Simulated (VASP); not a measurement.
# PbSe, G0W0 on PBE: which settings are enough?

PbSe, Fm-3m (no. 225), 2 atoms in the cell. PBE, GW; PAW potentials Pb_d_GW, Se_GW (PBE set). VASP 6.6.1.

Wanted: quasiparticle gap at the zone centre within 0.03 eV; correction of the gap between the band edges on the mesh within 0.03 eV.

GW scheme: G0W0; Iterations: 1.

Correction of the gap between the band edges on the mesh: the quasiparticle gap less the starting one, each between the band edges on the mesh, wherever they lie.

POSCAR:
```
PbSe
1.0
    0.0000000000      3.0606500000      3.0606500000
    3.0606500000      0.0000000000      3.0606500000
    3.0606500000      3.0606500000      0.0000000000
Pb Se
1 1
Direct
    0.0000000000      0.0000000000      0.0000000000
    0.5000000000      0.5000000000      0.5000000000
```

The series start from Grid for exchange (PRECFOCK): Normal; Response cutoff (eV): 100; Band count (at most all that the basis holds): filled + 1.5 x plane waves under ENCUTGW; Orbital cutoff (eV): 300; k mesh: 3 3 3; Frequency points: 96; Groups of k points: 1. Each series keeps the choices made before it, and each single choice may use up half of a tolerance. Times cover all steps of a run.

## Grid for exchange (PRECFOCK)

| Grid for exchange (PRECFOCK) | Quasiparticle gap at the zone centre (eV) | Correction of the gap between the band edges on the mesh (eV) | Time (s) |
|---|---|---|---|
| Normal | 6.823 | 0.443 | 28 |
| Fast | 6.828 | 0.444 | 19 |
| Low | 6.828 | 0.444 | 19 |

Chosen: Fast, the fastest of those that stay within half of the tolerance.

## Response cutoff (eV)

| Response cutoff (eV) | Quasiparticle gap at the zone centre (eV) | Correction of the gap between the band edges on the mesh (eV) | Time (s) |
|---|---|---|---|
| 50 | 6.835 | 0.368 | 12 |
| 100 | 6.828 | 0.444 | 19 |
| 150 | 6.841 | 0.482 | 32 |
| 200 (reference) | 6.861 | 0.501 | 56 |

Chosen: 200; the next looser run is off by more than half of the tolerance, so convergence isn't shown beyond this value.

## Band count (at most all that the basis holds)

| Band count (at most all that the basis holds) | Quasiparticle gap at the zone centre (eV) | Correction of the gap between the band edges on the mesh (eV) | Time (s) |
|---|---|---|---|
| filled + 0.15 x plane waves under ENCUTGW | 6.908 | 0.434 | 18 |
| filled + 0.4 x plane waves under ENCUTGW | 6.885 | 0.482 | 26 |
| filled + 0.8 x plane waves under ENCUTGW | 6.862 | 0.495 | 37 |
| filled + 1.5 x plane waves under ENCUTGW | 6.861 | 0.501 | 56 |
| filled + 2.0 x plane waves under ENCUTGW (reference) | 6.859 | 0.501 | 65 |

Chosen: filled + 0.8 x plane waves under ENCUTGW, the loosest value from which every tighter one stays within half of the tolerance.

## Orbital cutoff (eV)

| Orbital cutoff (eV) | Quasiparticle gap at the zone centre (eV) | Correction of the gap between the band edges on the mesh (eV) | Time (s) |
|---|---|---|---|
| 250 | 6.859 | 0.493 | 37 |
| 300 | 6.862 | 0.495 | 37 |
| 450 (reference) | 6.862 | 0.496 | 49 |

Chosen: 250.

## k mesh

| k mesh | Quasiparticle gap at the zone centre (eV) | Correction of the gap between the band edges on the mesh (eV) | Time (s) |
|---|---|---|---|
| 3 3 3 | 6.859 | 0.493 | 37 |
| 4 4 4 (reference) | 6.635 | 0.385 | 125 |

Chosen: 4 4 4; the next looser run is off by more than half of the tolerance, so convergence isn't shown beyond this value.

## Frequency points

| Frequency points | Quasiparticle gap at the zone centre (eV) | Correction of the gap between the band edges on the mesh (eV) | Time (s) |
|---|---|---|---|
| 8 | 6.334 | 0.457 | 271 |
| 16 | 6.692 | 0.450 | 456 |
| 32 | 6.802 | 0.507 | 121 |
| 64 | 6.685 | 0.424 | 122 |
| 96 | 6.635 | 0.385 | 125 |
| 144 (reference) | 6.605 | 0.359 | 131 |

Chosen: 144; the next looser run is off by more than half of the tolerance, so convergence isn't shown beyond this value.

## Groups of k points

| Groups of k points | Quasiparticle gap at the zone centre (eV) | Correction of the gap between the band edges on the mesh (eV) | Time (s) |
|---|---|---|---|
| 1 | 6.605 | 0.359 | 131 |
| 4 | 6.605 | 0.359 | 126 |

Chosen: 1; no other choice that stays within half of the tolerance saves 30 % of the time.

A joint check of all choices isn't shown.

## The input

INCAR.step1:
```
PREC     = Accurate       # precision mode
ENCUT    = 250            # plane-wave cutoff, eV
ISMEAR   = 0              # smearing method
SIGMA    = 0.05           # smearing width, eV
LASPH    = True           # aspherical terms in the spheres
LREAL    = False          # projectors in reciprocal space
GGA      = PE             # functional
ALGO     = Normal         # electronic algorithm
EDIFF    = 1E-8           # SCF threshold, eV
NELM     = 150            # most SCF steps
LWAVE    = True           # write WAVECAR
LCHARG   = False          # write CHGCAR
```

INCAR.step2, as INCAR.step1 but for:
```
- ALGO = Normal
- NELM = 150
+ ALGO = Exact
+ NELM = 1
+ ISTART = 1
+ NBANDS = 304
+ LOPTICS = True
```

INCAR.step3, as INCAR.step2 but for:
```
- ALGO = Exact
- NELM = 1
- EDIFF = 1E-8
- LWAVE = True
- LOPTICS = True
+ ALGO = EVGW0
+ NBANDSGW = 15
+ ENCUTGW = 200
+ NOMEGA = 144
+ PRECFOCK = Fast
+ LWAVE = False
+ NELMGW = 1
+ OMEGAMAX = 30
```

KPOINTS:
```
Automatic mesh
0
Gamma
  4 4 4
  0 0 0
```

Commands (each step's output is kept before the next begins):
```
cat potpaw_PBE.64/Pb_d_GW/POTCAR potpaw_PBE.64/Se_GW/POTCAR > POTCAR
cp INCAR.step1 INCAR
mpirun -np 4 vasp_std > vasp.out
cp INCAR.step2 INCAR
mpirun -np 4 vasp_std > vasp.out
cp INCAR.step3 INCAR
mpirun -np 4 vasp_std > vasp.out
```

Limits: spin-orbit coupling is left out, which can change the gap by several tenths of an eV or more with Pb.

The chosen input took VASP 6.6.1 131 s on 4 cores (AMD EPYC 9R45 (Zen 5)), a shared host.

## An input that fails: ENCUTGW = 20

It runs to its end, but against the unchanged starting input it is off by 0.170 eV in the quasiparticle gap at the zone centre, 0.086 eV in the correction of the gap between the band edges on the mesh.

Response cutoff (eV): 100 becomes 20.

Changes against the starting input:
```
(step 2)
- NBANDS = 204
+ NBANDS = 28
(step 3)
- NBANDS = 204
- ENCUTGW = 100
+ NBANDS = 28
+ ENCUTGW = 20
```
